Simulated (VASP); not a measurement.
# BN (P6_3/mmc) in VASP: single point with r2SCANh

Aim: the single point of BN with r2SCANh.

Everything below comes from runs of VASP 6.6.1. Logs are shortened: lines on timing, memory, paths and dates and some standing lists are left out, and cuts for length are marked.

### 1 The cell of the first run

The structure is hexagonal, space group P6_3/mmc (No. 194). The conventional cell has a = 2.488 Å, b = 2.488 Å, c = 6.495 Å, α = 90.00°, β = 90.00°, γ = 120.00°. B (site symmetry -6m2) has 3 N at 1.44 Å within 1.9 Å. Within 1.9 Å of N (site symmetry -6m2) lie 3 B at 1.44 Å.

### 2 Single point, r2SCANh

POSCAR reads:

```
BN
1.0
    2.4883437600      0.0000000000      0.0000000000
   -1.2441718800      2.1549689100      0.0000000000
    0.0000000000      0.0000000000      6.4954828800
B N
2 2
Direct
    0.3333333333      0.6666666667      0.2500000000
    0.6666666667      0.3333333333      0.7500000000
    0.3333333333      0.6666666667      0.7500000000
    0.6666666667      0.3333333333      0.2500000000
```

INCAR.step1 reads:

```
SYSTEM = BN
PREC     = Accurate       ! precision mode
ENCUT    = 520            ! plane-wave cutoff, eV
EDIFF    = 1E-5           ! SCF threshold, eV
ISMEAR   = -1             ! smearing method
SIGMA    = 0.01           ! smearing width, eV
LREAL    = .FALSE.        ! projectors in reciprocal space
LASPH    = .TRUE.         ! aspherical terms in the spheres
NELM     = 100            ! most SCF steps
ALGO     = Normal         ! electronic algorithm
ISIF     = 2              ! what is computed and relaxed
LWAVE    = .TRUE.         ! write WAVECAR
NBANDS   = 16             ! bands
GGA      = PE             ! functional
```

INCAR.step2 reads:

```
SYSTEM = BN
PREC     = Accurate       ! precision mode
ENCUT    = 520            ! plane-wave cutoff, eV
EDIFF    = 1E-6           ! SCF threshold, eV
ISMEAR   = -1             ! smearing method
SIGMA    = 0.01           ! smearing width, eV
LREAL    = .FALSE.        ! projectors in reciprocal space
LASPH    = .TRUE.         ! aspherical terms in the spheres
NELM     = 100            ! most SCF steps
ALGO     = Normal         ! electronic algorithm
ISIF     = 2              ! what is computed and relaxed
LWAVE    = .FALSE.        ! write WAVECAR
LCHARG   = .TRUE.         ! write CHGCAR
METAGGA  = R2SCAN         ! meta-GGA
LHFCALC  = .TRUE.         ! exact exchange
AEXX     = 0.1            ! exact-exchange fraction
LMIXTAU  = .TRUE.       
PRECFOCK = Normal       
LELF     = .TRUE.         ! ELF
LVHAR    = .TRUE.       
NBANDS   = 16             ! bands
ISTART   = 1
```

KPOINTS reads:

```
Automatic mesh
0
Gamma
  3 3 1
  0.25 0.25 0.25
```

Potentials or basis: VASP PAW PBE potentials, release 64 (B, N).

The run is started by

```console
cat potpaw_PBE.64/B/POTCAR potpaw_PBE.64/N/POTCAR > POTCAR
cp INCAR.step1 INCAR
mpirun -np 1 vasp_std > vasp.out
cp INCAR.step2 INCAR
mpirun -np 1 vasp_std > vasp.out
```

OUTCAR:

```text
SYSTEM = BN
   PREC = Accurate
   ENCUT = 520
   EDIFF = 1E-6
   ISMEAR = -1
   LREAL = .FALSE.
   LASPH = .TRUE.
   NELM = 100
   ISIF = 2
   METAGGA = R2SCAN
   LHFCALC = .TRUE.
   AEXX = 0.1
   PRECFOCK = Normal
   ISTART = 1

 ion  position               nearest neighbor table
   1  0.333  0.667  0.250-   4 1.44   4 1.44   4 1.44
   2  0.667  0.333  0.750-   3 1.44   3 1.44   3 1.44
   3  0.333  0.667  0.750-   2 1.44   2 1.44   2 1.44
   4  0.667  0.333  0.250-   1 1.44   1 1.44   1 1.44

  LATTYP: Found a hexagonal cell.
 ALAT       =     2.4883437600
 C/A-ratio  =     2.6103639635

  Lattice vectors:

 A1 = (   2.4883437600,   0.0000000000,   0.0000000000)
 A2 = (  -1.2441718800,   2.1549689100,   0.0000000000)
 A3 = (   0.0000000000,   0.0000000000,   6.4954828800)

Analysis of symmetry for initial positions (statically):
=====================================================================
 Subroutine PRICEL returns:
 Original cell was already a primitive cell.

 Routine SETGRP: Setting up the symmetry group for a
 hexagonal supercell.

 Subroutine GETGRP returns: Found 24 space group operations
 (whereof 12 operations were pure point group operations)
 out of a pool of 24 trial point group operations.

The static configuration has the point symmetry D_3d.
 The point group associated with its full space group is D_6h.

Analysis of symmetry for dynamics (positions and initial velocities):
=====================================================================
 Subroutine PRICEL returns:
 Original cell was already a primitive cell.

 Routine SETGRP: Setting up the symmetry group for a
 hexagonal supercell.

 Subroutine GETGRP returns: Found 24 space group operations
 (whereof 12 operations were pure point group operations)
 out of a pool of 24 trial point group operations.

The dynamic configuration has the point symmetry D_3d.
 The point group associated with its full space group is D_6h.

 Subroutine INISYM returns: Found 24 space group operations
 (whereof 12 operations are pure point group operations),
 and found     1 'primitive' translations

----------------------------------------------------------------------------------------

                                     Primitive cell

  volume of cell :      34.8308

  direct lattice vectors                    reciprocal lattice vectors
     2.488343760  0.000000000  0.000000000     0.401873735  0.232021909  0.000000000
    -1.244171880  2.154968910  0.000000000     0.000000000  0.464043818  0.000000000
     0.000000000  0.000000000  6.495482880     0.000000000  0.000000000  0.153953142

  length of vectors
     2.488343760  2.488343760  6.495482880     0.464043818  0.464043818  0.153953142

  position of ions in fractional coordinates (direct lattice)
     0.333333333  0.666666667  0.250000000
     0.666666667  0.333333333  0.750000000
     0.333333333  0.666666667  0.750000000
     0.666666667  0.333333333  0.250000000

  ion indices of the primitive-cell ions
   primitive index   ion index
                 1           1
                 2           2
                 3           3
                 4           4

----------------------------------------------------------------------------------------

 KPOINTS: Automatic mesh

Automatic generation of k-mesh.
 Grid dimensions read from file:
 generate k-points for:    3    3    1

 Generating k-lattice:

  Cartesian coordinates                     Fractional coordinates (reciprocal lattice)
     0.133957912  0.077340636  0.000000000     0.333333333  0.000000000  0.000000000
     0.000000000  0.154681273  0.000000000     0.000000000  0.333333333  0.000000000
     0.000000000  0.000000000  0.153953142     0.000000000  0.000000000  1.000000000

  Length of vectors
     0.154681273  0.154681273  0.153953142

  Shift w.r.t. Gamma in fractional coordinates (k-lattice)
     0.250000000  0.250000000  0.250000000

 Subroutine IBZKPT returns following result:
 ===========================================

 Found      6 irreducible k-points:

 Following reciprocal coordinates:
            Coordinates               Weight
  0.083333  0.083333  0.250000     12.000000
  0.416667  0.083333  0.250000     24.000000
 -0.250000  0.083333  0.250000     24.000000
  0.416667  0.416667  0.250000     12.000000
 -0.250000  0.416667  0.250000     24.000000
 -0.250000 -0.250000  0.250000     12.000000
   k-points           NKPTS =      6   k-points in BZ     NKDIM =    108   number of bands    NBANDS=     16
   number of dos      NEDOS =    301   number of ions     NIONS =      4
   total plane-waves  NPLWV =  19200
   dimension x,y,z NGX =    20 NGY =   20 NGZ =   48
   dimension x,y,z NGXF=    40 NGYF=   40 NGZF=   96
   ions per type =               2   2
   NGX,Y,Z   is equivalent  to a cutoff of  13.36, 13.36, 12.29 a.u.
   NGXF,Y,Z  is equivalent  to a cutoff of  26.72, 26.72, 24.57 a.u.
 SYSTEM =  BN
   PREC   = accura    normal or accurate (medium, high low for compatibility)
   ISTART =      1    job   : 0-new  1-cont  2-samecut
   ICHARG =      0    charge: 1-file 2-atom 10-const
   ISPIN  =      1    spin polarized calculation?
   LNONCOLLINEAR =      F non collinear calculations
   LSORBIT =      F    spin-orbit coupling
   LASPH  =      T    aspherical Exc in radial PAW
   ENCUT  =  520.0 eV  38.22 Ry    6.18 a.u.   4.63  4.63 12.08*2*pi/ulx,y,z
   NELM   =    100;   NELMIN=  2; NELMDL=  0     # of ELM steps
   EDIFF  = 0.1E-05   stopping-criterion for ELM
   LREAL  =      F    real-space projection
   EDIFFG = 0.1E-04   stopping-criterion for IOM
   NSW    =      0    number of steps for IOM
   IBRION =     -1    ionic relax: 0-MD 1-quasi-New 2-CG
   NFREE  =      0    steps in history (QN), initial steepest desc. (CG)
   ISIF   =      2    stress and relaxation
   ISYM   =      3    0-nonsym 1-usesym 2-fastsym
   POTIM  = 0.5000    time-step for ionic-motion
   TEBEG  =    0.0;   TEEND  =   0.0 temperature during run
   PSTRESS=    0.0 pullay stress
   NELECT =      16.0000    total number of electrons
   NUPDOWN=      -1.0000    fix difference up-down
   EMIN   =  10.00;   EMAX   =-10.00  energy-range for DOS
   EFERMI =   0.00;   METHOD = LEGACY
   ISMEAR =    -1;   SIGMA  =   0.01  broadening in eV -4-tet -1-fermi 0-gaus
   EFERMI_NEDOS =   21; number of points for ismear=-14 and -15
   IALGO  =     38    algorithm
   IMIX   =      1    mixing-type and parameters
     AMIX     =   0.40;   BMIX     =  1.00
     AMIX_MAG =   1.60;   BMIX_MAG =  1.00
  volume/ion in A,a.u.               =       8.71        58.76
  Fermi-wavevector in a.u.,A,eV,Ry     =   1.263166  2.387038 21.709310  1.595589
  Thomas-Fermi vector in A             =   2.396537
   LORBIT       =      0    0 simple, 1 ext, 2 COOP (PROOUT), +10 PAW based schemes
   METAGGA = R2SCAN    functional components
   LHFCALC =     T    Hartree Fock is set to
   PRECFOCK=normal    Normal, Fast or Accurate (Low or Medium for compatibility)
   ENCUT4O =  -1.0   cutoff for four orbital integrals eV
   NKREDX  =     1    reduce k-point grid by
   NKREDY  =     1    reduce k-point grid by
   NKREDZ  =     1    reduce k-point grid by
   AEXX    =    0.1000 exact exchange contribution
   HFSCREEN=    0.0000 screening length (either q_TF or 0.3 A-1)
   HFSCREENC=   0.0000 screening length for correlation (either q_TF or 0.3 A-1)
   ENCUTFOCK=  -1.0 apply spherical cutoff to Coloumb kernel
   IVDW    =     0    specifies the selected vdW correction
   LEPSILON=     F    determine dielectric tensor
   LRPA    =     F    only Hartree local field effects (RPA)
 non-spin polarized calculation
  energy-cutoff  :      520.00
  volume of cell :       34.83
 maximum number of plane-waves:       945
 NGX is ok and might be reduce to    20
  NGX = 14; NGY = 14; NGZ = 40

 number of electron      16.0000000 magnetization

 Free energy of the ion-electron system (eV)
  ---------------------------------------------------
  ext. energy  EPLUGINS =         0.00000000
  ---------------------------------------------------
  free energy    TOTEN  =       -41.28492303 eV

  energy without entropy =      -41.28492303  energy(sigma->0) =      -41.28492303

 E-fermi :   1.8556     XC(G=0):  -9.9658

 val. band max:        1.5605468068   @ k =   0.4167   0.4167   0.2500
 cond. band min:       7.8015319672   @ k =   0.4167   0.4167   0.2500
 fundamental gap:      6.2409851604
 Fermi energy:         1.8555919231

 k-point     1 :       0.0833    0.0833    0.2500
  band No.  band energies     occupation
      1     -17.2125      2.00000
      2     -16.9759      2.00000
      3      -4.0698      2.00000
      4      -2.3841      2.00000
      5      -1.1959      2.00000
      6      -1.1630      2.00000
[... 8 lines left out ...]
     15      16.9407      0.00000
     16      17.5729      0.00000

 k-point     2 :       0.4167    0.0833    0.2500
  band No.  band energies     occupation
      1     -14.2693      2.00000
      2     -14.1862      2.00000
      3      -7.5891      2.00000
      4      -7.5246      2.00000
      5      -3.0447      2.00000
      6      -2.9815      2.00000
[... 8 lines left out ...]
     15      19.1123      0.00000
     16      22.3376      0.00000

 k-point     3 :      -0.2500    0.0833    0.2500
  band No.  band energies     occupation
      1     -16.6499      2.00000
      2     -16.4290      2.00000
      3      -3.3126      2.00000
      4      -2.8202      2.00000
      5      -2.7972      2.00000
      6      -1.6420      2.00000
[... 8 lines left out ...]
     15      18.5122      0.00000
     16      18.7899      0.00000

 k-point     4 :       0.4167    0.4167    0.2500
  band No.  band energies     occupation
      1     -13.9610      2.00000
      2     -13.9069      2.00000
      3      -7.4907      2.00000
      4      -7.4229      2.00000
      5      -4.1295      2.00000
      6      -4.0604      2.00000
[... 8 lines left out ...]
     15      18.9165      0.00000
     16      21.6895      0.00000

 k-point     5 :      -0.2500    0.4167    0.2500
  band No.  band energies     occupation
      1     -15.1543      2.00000
      2     -14.9888      2.00000
      3      -5.6461      2.00000
      4      -5.6031      2.00000
      5      -3.3657      2.00000
      6      -3.3096      2.00000
[... 8 lines left out ...]
     15      18.7237      0.00000
     16      20.2651      0.00000

 k-point     6 :      -0.2500   -0.2500    0.2500
  band No.  band energies     occupation
      1     -14.3816      2.00000
      2     -14.2613      2.00000
      3      -6.4247      2.00000
      4      -6.3985      2.00000
      5      -4.5461      2.00000
      6      -4.5014      2.00000
[... 8 lines left out ...]
     15      19.0184      0.00000
     16      20.2149      0.00000

------------------------ aborting loop because EDIFF is reached ----------------------------------------

  FORCE on cell =-STRESS in cart. coord.  units (eV):
  Direction    XX          YY          ZZ          XY          YZ          ZX
  --------------------------------------------------------------------------------------
  -------------------------------------------------------------------------------------
  Total        1.0563344      1.0563344      0.2869088      0.0000000      0.0000000     -0.0000000
  in kB       48.5902540     48.5902540     13.1975008      0.0000000      0.0000000     -0.0000000
  external PRESSURE =      36.7926696 kB  Pullay stress =       0.0000000 kB

 VOLUME and BASIS-vectors are now :
 -----------------------------------------------------------------------------
  energy-cutoff  :      520.00
  volume of cell :       34.83
      direct lattice vectors                 reciprocal lattice vectors
     2.488343760  0.000000000  0.000000000     0.401873735  0.232021909  0.000000000
    -1.244171880  2.154968910  0.000000000     0.000000000  0.464043818  0.000000000
     0.000000000  0.000000000  6.495482880     0.000000000  0.000000000  0.153953142

 POSITION                                       TOTAL-FORCE (eV/Angst)
 -----------------------------------------------------------------------------------
     -0.00000      1.43665      1.62387        -0.000000      0.000000     -0.000000
      1.24417      0.71832      4.87161        -0.000000     -0.000000      0.000000
     -0.00000      1.43665      4.87161         0.000000     -0.000000      0.000000
      1.24417      0.71832      1.62387         0.000000      0.000000     -0.000000
 -----------------------------------------------------------------------------------
    total drift:                                0.000000      0.000000     -0.000000

  FREE ENERGIE OF THE ION-ELECTRON SYSTEM (eV)
  ---------------------------------------------------
  free  energy   TOTEN  =       -41.2849230279 eV

  energy  without entropy=      -41.2849230279  energy(sigma->0) =      -41.28492303
```

Run time: 3.3 min. Hardware: 1 thread of Intel Xeon Platinum 8488C (Sapphire Rapids), shared host; peak memory 0.15 GiB.

Results:

```yaml
Free_energy: -41.2849 eV
Pressure: 3.7 GPa
Band_gap_on_the_k_mesh: 6.24 eV
```

Levels at points of the mesh, in eV from the valence-band top:
```tsv
k point	band 6	band 7	band 8	band 9	band 10	band 11
(0.08, 0.08, 0.25)	-2.72	-1.99	-1.95	8.25	11.60	13.57
```

Caveat: the k points lie up to 0.97 Å⁻¹ apart; the PAW data sets were made with another functional, which shifts forces and pressure a little; a shifted mesh leaves out Γ, where band edges can lie. A k mesh can miss the band edges.
